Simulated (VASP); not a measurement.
# LaAs (Fm-3m) in VASP: a series of runs

LaAs is run at these levels: PBEsol; tasks: electric field gradients.

All numbers are computed with VASP 6.6.1; they aren't measurements. Logs are shortened: lines on timing, memory, paths and dates and some standing lists are left out, and cuts for length are marked.

### Step 1. The cell of the first run

The structure is cubic, space group Fm-3m (No. 225). The conventional cell has a = 6.084 Å, b = 6.084 Å, c = 6.084 Å, α = 90.00°, β = 90.00°, γ = 90.00°. La (site symmetry m-3m) has 6 As at 3.04 Å within 4.0 Å. As (site symmetry m-3m) has 6 La at 3.04 Å within 4.0 Å.

### Step 2. Electric field gradients, PBEsol (volume scaled by 0.98)

INCAR reads:

```
SYSTEM = LaAs
ALGO = Normal
EDIFF = 1E-8
ENCUT = 520
GGA = PS
ISIF = 2
ISMEAR = -1
LASPH = .True.
LCHARG = .False.
LEFG = .True.
LREAL = .False.
LWAVE = .False.
NBANDS = 15
NELM = 80
PREC = Accurate
SIGMA = 0.05
```

KPOINTS reads:

```
k-points
0
Gamma
  12 12 12
  0 0 0
```

POSCAR reads:

```
LaAs
1.0
    0.0000000000      3.0419456894      3.0419456894
    3.0419456894      0.0000000000      3.0419456894
    3.0419456894      3.0419456894      0.0000000000
La As
1 1
Direct
    0.0000000000      0.0000000000      0.0000000000
    0.5000000000      0.5000000000      0.5000000000
```

Potentials or basis: VASP PAW PBE potentials, release 64 (La, As).

Started as:

```sh
$ cat potpaw_PBE.64/La/POTCAR potpaw_PBE.64/As/POTCAR > POTCAR
$ mpirun -np 1 vasp_std > vasp.out
```

OUTCAR:

```text
SYSTEM = LaAs
   EDIFF = 1E-8
   ENCUT = 520
   GGA = PS
   ISIF = 2
   ISMEAR = -1
   LASPH = .True.
   LREAL = .False.
   NELM = 80
   PREC = Accurate

 ion  position               nearest neighbor table
   1  0.000  0.000  0.000-   2 3.04   2 3.04   2 3.04   2 3.04   2 3.04   2 3.04
   2  0.500  0.500  0.500-   1 3.04   1 3.04   1 3.04   1 3.04   1 3.04   1 3.04

  LATTYP: Found a face centered cubic cell.
 ALAT       =     6.0838913788

  Lattice vectors:

 A1 = (   0.0000000000,   3.0419456894,   3.0419456894)
 A2 = (   3.0419456894,   0.0000000000,   3.0419456894)
 A3 = (   3.0419456894,   3.0419456894,   0.0000000000)

Analysis of symmetry for initial positions (statically):
=====================================================================
 Subroutine PRICEL returns:
 Original cell was already a primitive cell.

 Routine SETGRP: Setting up the symmetry group for a
 face centered cubic supercell.

 Subroutine GETGRP returns: Found 48 space group operations
 (whereof 48 operations were pure point group operations)
 out of a pool of 48 trial point group operations.

The static configuration has the point symmetry O_h .

Analysis of symmetry for dynamics (positions and initial velocities):
=====================================================================
 Subroutine PRICEL returns:
 Original cell was already a primitive cell.

 Routine SETGRP: Setting up the symmetry group for a
 face centered cubic supercell.

 Subroutine GETGRP returns: Found 48 space group operations
 (whereof 48 operations were pure point group operations)
 out of a pool of 48 trial point group operations.

The dynamic configuration has the point symmetry O_h .

 Subroutine INISYM returns: Found 48 space group operations
 (whereof 48 operations are pure point group operations),
 and found     1 'primitive' translations

----------------------------------------------------------------------------------------

                                     Primitive cell

  volume of cell :      56.2969

  direct lattice vectors                    reciprocal lattice vectors
     0.000000000  3.041945689  3.041945689    -0.164368484  0.164368484  0.164368484
     3.041945689  0.000000000  3.041945689     0.164368484 -0.164368484  0.164368484
     3.041945689  3.041945689  0.000000000     0.164368484  0.164368484 -0.164368484

  length of vectors
     4.301960850  4.301960850  4.301960850     0.284694565  0.284694565  0.284694565

  position of ions in fractional coordinates (direct lattice)
     0.000000000  0.000000000  0.000000000
     0.500000000  0.500000000  0.500000000

  ion indices of the primitive-cell ions
   primitive index   ion index
                 1           1
                 2           2

----------------------------------------------------------------------------------------

 KPOINTS: k-points

Automatic generation of k-mesh.
 Grid dimensions read from file:
 generate k-points for:   12   12   12

 Generating k-lattice:

  Cartesian coordinates                     Fractional coordinates (reciprocal lattice)
    -0.013697374  0.013697374  0.013697374     0.083333333  0.000000000  0.000000000
     0.013697374 -0.013697374  0.013697374     0.000000000  0.083333333  0.000000000
     0.013697374  0.013697374 -0.013697374     0.000000000  0.000000000  0.083333333

  Length of vectors
     0.023724547  0.023724547  0.023724547

  Shift w.r.t. Gamma in fractional coordinates (k-lattice)
     0.000000000  0.000000000  0.000000000

 Subroutine IBZKPT returns following result:
 ===========================================

 Found     72 irreducible k-points:

 Following reciprocal coordinates:
            Coordinates               Weight
  0.000000  0.000000  0.000000      1.000000
  0.083333  0.000000  0.000000      8.000000
  0.166667  0.000000  0.000000      8.000000
  0.250000  0.000000  0.000000      8.000000
  0.333333  0.000000  0.000000      8.000000
  0.416667  0.000000  0.000000      8.000000
[... 16 lines left out ...]
  0.500000  0.166667  0.000000     24.000000
 -0.416667  0.166667  0.000000     24.000000
 [... further k-points ...]
   k-points           NKPTS =     72   k-points in BZ     NKDIM =     72   number of bands    NBANDS=     15
   number of dos      NEDOS =    301   number of ions     NIONS =      2
   total plane-waves  NPLWV =  32768
   dimension x,y,z NGX =    32 NGY =   32 NGZ =   32
   dimension x,y,z NGXF=    64 NGYF=   64 NGZF=   64
   ions per type =               1   1
   NGX,Y,Z   is equivalent  to a cutoff of  12.37, 12.37, 12.37 a.u.
   NGXF,Y,Z  is equivalent  to a cutoff of  24.73, 24.73, 24.73 a.u.
 SYSTEM =  LaAs
   PREC   = accura    normal or accurate (medium, high low for compatibility)
   ISTART =      0    job   : 0-new  1-cont  2-samecut
   ICHARG =      2    charge: 1-file 2-atom 10-const
   ISPIN  =      1    spin polarized calculation?
   LNONCOLLINEAR =      F non collinear calculations
   LSORBIT =      F    spin-orbit coupling
   LASPH  =      T    aspherical Exc in radial PAW
   ENCUT  =  520.0 eV  38.22 Ry    6.18 a.u.   8.00  8.00  8.00*2*pi/ulx,y,z
   NELM   =     80;   NELMIN=  2; NELMDL= -5     # of ELM steps
   EDIFF  = 0.1E-07   stopping-criterion for ELM
   LREAL  =      F    real-space projection
   EDIFFG = 0.1E-06   stopping-criterion for IOM
   NSW    =      0    number of steps for IOM
   IBRION =     -1    ionic relax: 0-MD 1-quasi-New 2-CG
   NFREE  =      0    steps in history (QN), initial steepest desc. (CG)
   ISIF   =      2    stress and relaxation
   ISYM   =      2    0-nonsym 1-usesym 2-fastsym
   POTIM  = 0.5000    time-step for ionic-motion
   TEBEG  =    0.0;   TEEND  =   0.0 temperature during run
   PSTRESS=    0.0 pullay stress
   NELECT =      16.0000    total number of electrons
   NUPDOWN=      -1.0000    fix difference up-down
   EMIN   =  10.00;   EMAX   =-10.00  energy-range for DOS
   EFERMI =   0.00;   METHOD = LEGACY
   ISMEAR =    -1;   SIGMA  =   0.05  broadening in eV -4-tet -1-fermi 0-gaus
   EFERMI_NEDOS =   21; number of points for ismear=-14 and -15
   IALGO  =     38    algorithm
   IMIX   =      4    mixing-type and parameters
     AMIX     =   0.40;   BMIX     =  1.00
     AMIX_MAG =   1.60;   BMIX_MAG =  1.00
  volume/ion in A,a.u.               =      28.15       189.96
  Fermi-wavevector in a.u.,A,eV,Ry     =   1.076350  2.034006 15.762738  1.158529
  Thomas-Fermi vector in A             =   2.212232
   LORBIT       =      0    0 simple, 1 ext, 2 COOP (PROOUT), +10 PAW based schemes
   GGA     = PS    functional components
   LHFCALC =     F    Hartree Fock is set to
   AEXX    =    0.0000 exact exchange contribution
   IVDW    =     0    specifies the selected vdW correction
   LEPSILON=     F    determine dielectric tensor
   LRPA    =     F    only Hartree local field effects (RPA)
 non-spin polarized calculation
  energy-cutoff  :      520.00
  volume of cell :       56.30
 maximum number of plane-waves:      1540
   NGX = 15   NGY = 15   NGZ = 15

 number of electron      15.9999999 magnetization

 Free energy of the ion-electron system (eV)
  ---------------------------------------------------
  ext. energy  EPLUGINS =         0.00000000
  ---------------------------------------------------
  free energy    TOTEN  =       -13.53292032 eV

  energy without entropy =      -13.53136009  energy(sigma->0) =      -13.53214020

 E-fermi :   6.1625     XC(G=0):  -9.9186

 val. band max:        6.1521399880   @ k =   0.0833   0.0833   0.0000
 cond. band min:       6.2102375785   @ k =   0.3333   0.3333   0.0000
 fundamental gap:      0.0580975905
 Fermi energy:         6.1624844844

 k-point     1 :       0.0000    0.0000    0.0000
  band No.  band energies     occupation
      1     -25.7395      2.00000
      2      -9.3000      2.00000
      3      -9.3000      2.00000
      4      -9.3000      2.00000
      5      -3.7941      2.00000
      6       6.2886      0.14861
      7       6.2886      0.14861
      8       6.2886      0.14861
      9       7.7676      0.00000
     10       7.7676      0.00000
     11       7.7676      0.00000
     12       8.7047      0.00000
     13       8.7218      0.00000
     14       8.7218      0.00000
     15       9.2908      0.00000

 k-point     2 :       0.0833    0.0000    0.0000
  band No.  band energies     occupation
      1     -25.7365      2.00000
      2      -9.3543      2.00000
      3      -9.3026      2.00000
      4      -9.3026      2.00000
      5      -3.6987      2.00000
      6       5.8829      1.99256
      7       6.0459      1.82278
      8       6.0459      1.82278
      9       7.7856      0.00000
     10       7.8711      0.00000
     11       7.8711      0.00000
     12       8.8122      0.00000
     13       8.8575      0.00000
     14       8.8575      0.00000
     15       9.2918      0.00000

 k-point     3 :       0.1667    0.0000    0.0000
  band No.  band energies     occupation
      1     -25.7282      2.00000
      2      -9.4959      2.00000
      3      -9.3097      2.00000
      4      -9.3097      2.00000
      5      -3.4397      2.00000
      6       5.0678      2.00000
      7       5.5558      1.99999
      8       5.5558      1.99999
      9       7.8131      0.00000
     10       8.1237      0.00000
     11       8.1237      0.00000
     12       8.9978      0.00000
     13       9.0280      0.00000
     14       9.0280      0.00000
     15       9.2943      0.00000
[... 343 lines left out ...]
 k-point    23 :       0.5000    0.1667    0.0000
  band No.  band energies     occupation
      1     -25.6904      2.00000
      2      -9.9056      2.00000
      3      -9.4264      2.00000
      4      -9.3771      2.00000
      5      -2.6264      2.00000
      6       3.3930      2.00000
      7       4.5854      2.00000
      8       4.7043      2.00000
      9       8.1093      0.00000
     10       8.8420      0.00000
     11       8.9093      0.00000
     12       9.1222      0.00000
     13       9.1353      0.00000
     14       9.2300      0.00000
     15       9.2866      0.00000

 k-point    24 :      -0.4167    0.1667    0.0000
  band No.  band energies     occupation
      1     -25.6896      2.00000
      2      -9.9156      2.00000
      3      -9.4479      2.00000
      4      -9.3607      2.00000
      5      -2.5695      2.00000
      6       3.2863      2.00000
      7       4.5341      2.00000
      8       4.6610      2.00000
      9       8.4732      0.00000
     10       8.7517      0.00000
     11       8.8422      0.00000
     12       9.1113      0.00000
     13       9.1559      0.00000
     14       9.2330      0.00000
     15       9.2781      0.00000

 [... further k-points ...]
[... 5 lines left out ...]
  --------------------------------------------------------------------------------------
  -------------------------------------------------------------------------------------
  Total        0.3390750      0.3390750      0.3390750     -0.0000000     -0.0000000      0.0000000
  in kB        9.6498815      9.6498815      9.6498815     -0.0000000     -0.0000000      0.0000000
  external PRESSURE =       9.6498815 kB  Pullay stress =       0.0000000 kB

 VOLUME and BASIS-vectors are now :
 -----------------------------------------------------------------------------
  energy-cutoff  :      520.00
  volume of cell :       56.30
      direct lattice vectors                 reciprocal lattice vectors
     0.000000000  3.041945689  3.041945689    -0.164368484  0.164368484  0.164368484
     3.041945689  0.000000000  3.041945689     0.164368484 -0.164368484  0.164368484
     3.041945689  3.041945689  0.000000000     0.164368484  0.164368484 -0.164368484

 POSITION                                       TOTAL-FORCE (eV/Angst)
 -----------------------------------------------------------------------------------
      0.00000      0.00000      0.00000        -0.000000     -0.000000     -0.000000
      3.04195      3.04195      3.04195         0.000000      0.000000      0.000000
 -----------------------------------------------------------------------------------
    total drift:                                0.000000     -0.000000     -0.000000

  FREE ENERGIE OF THE ION-ELECTRON SYSTEM (eV)
  ---------------------------------------------------
  free  energy   TOTEN  =       -13.5329203193 eV

  energy  without entropy=      -13.5313600883  energy(sigma->0) =      -13.53214020

 Electric field gradients (V/A^2)
---------------------------------------------------------------------
 ion       V_xx      V_yy      V_zz      V_xy      V_xz      V_yz
---------------------------------------------------------------------
   1      -0.000    -0.000    -0.000    -0.000    -0.000    -0.000
   2      -0.000    -0.000    -0.000     0.000     0.000     0.000
---------------------------------------------------------------------

 Electric field gradients after diagonalization (V/A^2)
 (convention: |V_zz| > |V_xx| > |V_yy|)
----------------------------------------------------------------------
 ion       V_xx      V_yy      V_zz     asymmetry (V_yy - V_xx)/ V_zz
----------------------------------------------------------------------
   1       0.000     0.000    -0.000       0.000
   2      -0.000    -0.000     0.001       0.000
----------------------------------------------------------------------

           NMR quadrupolar parameters

 Cq : quadrupolar parameter    Cq=e*Q*V_zz/h
 eta: asymmetry parameters     (V_yy - V_xx)/ V_zz
 Q  : nuclear electric quadrupole moment in mb (millibarn)
----------------------------------------------------------------------
 ion       Cq(MHz)       eta       Q (mb)
----------------------------------------------------------------------
   1      -0.000       0.000       1.000
   2       0.000       0.000       1.000
----------------------------------------------------------------------
```

It took 2.2 min on 1 thread of AMD EPYC 9R45 (Zen 5), shared host; peak memory 0.2 GiB.

Results:

- Free energy: -13.5329 eV
- Pressure: 1.0 GPa
- Band gap on the k mesh: zero (band 8 reaches 6.29 eV, above the bottom of band 9 at 5.97 eV)

Caveat: without QUAD_EFG the Cq values of the log hold for a quadrupole moment of 1 mb, not for the nuclei; the PAW data sets were made with another functional, which shifts forces and pressure a little; spin-orbit coupling is left out, which moves the levels of the heavy elements.

[end of part 1 of 2]
